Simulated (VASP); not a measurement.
# Ag2CO3 (P2_1/m) in VASP: single point with PBE

Aim: the single point of Ag2CO3 with PBE.

Program: VASP 6.6.1. These are calculated values, not measurements. Logs are shortened: lines on timing, memory, paths and dates and some standing lists are left out, and cuts for length are marked.

## (1) The structure

Symmetry: P2_1/m, No. 11, monoclinic system. The conventional cell has a = 3.350 Å, b = 9.746 Å, c = 5.046 Å, α = 90.00°, β = 97.68°, γ = 90.00°. Ag (site symmetry 1) is surrounded by 3 O at 2.22 to 2.47 Å. C (site symmetry m) has 3 O at 1.29 to 1.31 Å as nearest neighbours. O (site symmetry 1) has 1 C at 1.29 Å as nearest neighbours. O (site symmetry m) has 1 C at 1.31 Å as nearest neighbours.

The cell comes from a database or a generator and needn't be the stable form of this composition.

## (2) Single point, PBE

Input file INCAR:

```
SYSTEM = Ag2CO3
ALGO     = Fast           ! electronic algorithm
EDIFF    = 1E-7           ! SCF threshold, eV
ENCUT    = 520            ! plane-wave cutoff, eV
GGA      = PE             ! functional
ISIF     = 2              ! what is computed and relaxed
ISMEAR   = 0              ! smearing method
LASPH    = .TRUE.         ! aspherical terms in the spheres
LCHARG   = .TRUE.         ! write CHGCAR
LELF     = .TRUE.         ! ELF
LREAL    = .FALSE.        ! projectors in reciprocal space
LVHAR    = .TRUE.       
LWAVE    = .FALSE.        ! write WAVECAR
NBANDS   = 56             ! bands
NELM     = 100            ! most SCF steps
PREC     = Accurate       ! precision mode
SIGMA    = 0.1            ! smearing width, eV
```

Input file KPOINTS:

```
k-points
0
G
  6 2 4
  0 0 0
```

Input file POSCAR:

```
Ag2CO3
1.0
    3.3480685218      0.0000000000     -0.1038304296
    0.0000000000      9.7458180978      0.0000000000
   -0.5187460080      0.0000000000      5.0191304744
Ag C O
4 2 6
Direct
    0.2431959761      0.5690443746      0.1999223893
    0.7568040239      0.0690443746      0.8000776107
    0.7568040239      0.4309556254      0.8000776107
    0.2431959761      0.9309556254      0.1999223893
    0.8133489953      0.7500000000      0.7184428954
    0.1866510047      0.2500000000      0.2815571046
    0.2846221399      0.1353034996      0.4011819039
    0.7153778601      0.6353034996      0.5988180961
    1.0134160033      0.7500000000      0.9596517215
   -0.0134160033      0.2500000000      0.0403482785
    0.2846221399      0.3646965004      0.4011819039
    0.7153778601      0.8646965004      0.5988180961
```

Potentials or basis: VASP PAW PBE potentials, release 64 (Ag, C, O).

On the command line:

```console
> cat potpaw_PBE.64/Ag/POTCAR potpaw_PBE.64/C/POTCAR potpaw_PBE.64/O/POTCAR > POTCAR
> mpirun -np 1 vasp_std > vasp.out
```

OUTCAR:

```text
SYSTEM = Ag2CO3
   EDIFF = 1E-7
   ENCUT = 520
   GGA = PE
   ISIF = 2
   ISMEAR = 0
   LASPH = .TRUE.
   LREAL = .FALSE.
   NELM = 100
   PREC = Accurate

 ion  position               nearest neighbor table
   1  0.243  0.569  0.200-   9 2.22  11 2.23   8 2.47   3 2.77   3 3.13   4 3.53   3 3.54
   2  0.757  0.069  0.800-  10 2.22  12 2.23   7 2.47   4 2.77   4 3.13   3 3.53   4 3.54
   3  0.757  0.431  0.800-  10 2.22   8 2.23  11 2.47   1 2.77   1 3.13   2 3.53   1 3.54
   4  0.243  0.931  0.200-   9 2.22   7 2.23  12 2.47   2 2.77   2 3.13   1 3.53   2 3.54
   5  0.813  0.750  0.718-   8 1.29  12 1.29   9 1.31
   6  0.187  0.250  0.282-   7 1.29  11 1.29  10 1.31
   7  0.285  0.135  0.401-   6 1.29   4 2.23   2 2.47
   8  0.715  0.635  0.599-   5 1.29   3 2.23   1 2.47
   9  0.013  0.750  0.960-   5 1.31   4 2.22   1 2.22
  10  0.987  0.250  0.040-   6 1.31   3 2.22   2 2.22
  11  0.285  0.365  0.401-   6 1.29   1 2.23   3 2.47
  12  0.715  0.865  0.599-   5 1.29   2 2.23   4 2.47

  LATTYP: Found a simple monoclinic cell.
 ALAT       =     3.3496781315
 B/A-ratio  =     2.9094789753
 C/A-ratio  =     1.5063735209
 COS(beta)  =    -0.1335896255

  Lattice vectors:

 A1 = (   3.3480685218,   0.0000000000,  -0.1038304296)
 A2 = (   0.0000000000,   9.7458180978,   0.0000000000)
 A3 = (  -0.5187460080,   0.0000000000,   5.0191304744)

Analysis of symmetry for initial positions (statically):
=====================================================================
 Subroutine PRICEL returns:
 Original cell was already a primitive cell.

 Routine SETGRP: Setting up the symmetry group for a
 simple monoclinic supercell.

 Subroutine GETGRP returns: Found  4 space group operations
 (whereof  2 operations were pure point group operations)
 out of a pool of  4 trial point group operations.

The static configuration has the point symmetry S_2 .
 The point group associated with its full space group is C_2h.

Analysis of symmetry for dynamics (positions and initial velocities):
=====================================================================
 Subroutine PRICEL returns:
 Original cell was already a primitive cell.

 Routine SETGRP: Setting up the symmetry group for a
 simple monoclinic supercell.

 Subroutine GETGRP returns: Found  4 space group operations
 (whereof  2 operations were pure point group operations)
 out of a pool of  4 trial point group operations.

The dynamic configuration has the point symmetry S_2 .
[... 133 lines left out ...]
   EMIN   =  10.00;   EMAX   =-10.00  energy-range for DOS
   EFERMI =   0.00;   METHOD = LEGACY
   ISMEAR =     0;   SIGMA  =   0.10  broadening in eV -4-tet -1-fermi 0-gaus
   EFERMI_NEDOS =   21; number of points for ismear=-14 and -15
   IALGO  =     68    algorithm
   IMIX   =      4    mixing-type and parameters
     AMIX     =   0.40;   BMIX     =  1.00
     AMIX_MAG =   1.60;   BMIX_MAG =  1.00
  volume/ion in A,a.u.               =      13.60        91.80
  Fermi-wavevector in a.u.,A,eV,Ry     =   1.332355  2.517787 24.152667  1.775171
  Thomas-Fermi vector in A             =   2.461297
   LORBIT       =      0    0 simple, 1 ext, 2 COOP (PROOUT), +10 PAW based schemes
   GGA     = PE    functional components
   LHFCALC =     F    Hartree Fock is set to
   AEXX    =    0.0000 exact exchange contribution
   IVDW    =     0    specifies the selected vdW correction
   LEPSILON=     F    determine dielectric tensor
   LRPA    =     F    only Hartree local field effects (RPA)
 non-spin polarized calculation
 RMM-DIIS sequential band-by-band and
 Gauss-broadening in eV      SIGMA  =   0.10
  energy-cutoff  :      520.00
  volume of cell :      163.25
 maximum number of plane-waves:      4416
 NGX is ok and might be reduce to    28
   NGX = 13   NGY = 37   NGZ = 19

 number of electron      87.9999998 magnetization

 Free energy of the ion-electron system (eV)
  ---------------------------------------------------
  ext. energy  EPLUGINS =         0.00000000
  ---------------------------------------------------
  free energy    TOTEN  =       -68.03245419 eV

  energy without entropy =      -68.03244600  energy(sigma->0) =      -68.03245010

 E-fermi :   3.9881     XC(G=0): -10.2445

 val. band max:        3.7448290650   @ k =   0.0000   0.0000   0.5000
 cond. band min:       4.2265564721   @ k =   0.0000   0.0000   0.0000
 fundamental gap:      0.4817274070
 Fermi energy:         3.9881144098

 k-point     1 :       0.0000    0.0000    0.0000
  band No.  band energies     occupation
      1     -19.4057      2.00000
      2     -19.3663      2.00000
      3     -16.3151      2.00000
      4     -16.3019      2.00000
      5     -16.2873      2.00000
      6     -16.2388      2.00000
[... 1405 lines left out ...]
     55      12.1354      0.00000
     56      12.7791      0.00000

 [... further k-points ...]

------------------------ aborting loop because EDIFF is reached ----------------------------------------

  FORCE on cell =-STRESS in cart. coord.  units (eV):
  Direction    XX          YY          ZZ          XY          YZ          ZX
  --------------------------------------------------------------------------------------
  -------------------------------------------------------------------------------------
  Total        0.1246517      0.6475006      0.5785637      0.0000000      0.0000000      0.2230220
  in kB        1.2233812      6.3548290      5.6782549      0.0000000      0.0000000      2.1888270
  external PRESSURE =       4.4188217 kB  Pullay stress =       0.0000000 kB

 VOLUME and BASIS-vectors are now :
 -----------------------------------------------------------------------------
  energy-cutoff  :      520.00
  volume of cell :      163.25
      direct lattice vectors                 reciprocal lattice vectors
     3.348068522  0.000000000 -0.103830430     0.299640079  0.000000000  0.030968929
     0.000000000  9.745818098  0.000000000     0.000000000  0.102608113  0.000000000
    -0.518746008  0.000000000  5.019130474     0.006198635  0.000000000  0.199878350

 POSITION                                       TOTAL-FORCE (eV/Angst)
 -----------------------------------------------------------------------------------
      0.71053      5.54580      0.97819        -0.011234      0.002595      0.007989
      2.11879      0.67289      3.93711         0.011234      0.002595     -0.007989
      2.11879      4.20002      3.93711         0.011234     -0.002595     -0.007989
      0.71053      9.07292      0.97819        -0.011234     -0.002595      0.007989
      2.35046      7.30936      3.52151        -0.008834     -0.000000      0.019892
      0.47886      2.43645      1.39379         0.008834     -0.000000     -0.019892
      0.74482      1.31864      1.98403         0.044711     -0.224089      0.106802
      2.08450      6.19155      2.93127        -0.044711     -0.224089     -0.106802
     -0.45290      7.30936      4.81522         0.110020     -0.000000      0.225558
      3.28222      2.43645      0.10008        -0.110020     -0.000000     -0.225558
      0.74482      3.55427      1.98403         0.044711      0.224089      0.106802
      2.08450      8.42717      2.93127        -0.044711      0.224089     -0.106802
 -----------------------------------------------------------------------------------
    total drift:                               -0.000000      0.000000      0.000000

  FREE ENERGIE OF THE ION-ELECTRON SYSTEM (eV)
  ---------------------------------------------------
  free  energy   TOTEN  =       -68.0324541934 eV

  energy  without entropy=      -68.0324460005  energy(sigma->0) =      -68.03245010
```

stdout:

```text
POSCAR found type information on POSCAR AgC O
 POSCAR found :  3 types and      12 ions
 scaLAPACK will be used
 LDA part: xc-table for (Slater+PW92), standard interpolation
 POSCAR, INCAR and KPOINTS ok, starting setup
 FFT: planning ... GRIDC
 FFT: planning ... GRID_SOFT
 FFT: planning ... GRID
 WAVECAR not read
 entering main loop
WARNING in EDDRMM: call to ZHEGV failed, returncode =   8  4     55
```

Wall time 3.7 min (1 thread of AMD EPYC 9R45 (Zen 5), shared host); peak memory 0.35 GiB.

What came out:

| Quantity | Value |
| --- | --- |
| Free energy | -68.0325 eV |
| Pressure | 0.4 GPa |
| Largest force | 0.252 eV/Å |
| Band gap on the k mesh | 0.48 eV, indirect (least direct gap 1.22 eV) |

Forces in eV/Å, atoms in the order of the input:
```
Ag  -0.011  0.003  0.008
Ag   0.011  0.003 -0.008
Ag   0.011 -0.003 -0.008
Ag  -0.011 -0.003  0.008
C   -0.009  0.000  0.020
C    0.009  0.000 -0.020
O    0.045 -0.224  0.107
O   -0.045 -0.224 -0.107
O    0.110  0.000  0.226
O   -0.110  0.000 -0.226
O    0.045  0.224  0.107
O   -0.045  0.224 -0.107
```

A k mesh can miss the band edges. Expect the measured gap to be larger: semilocal functionals such as PBE lack the derivative discontinuity.
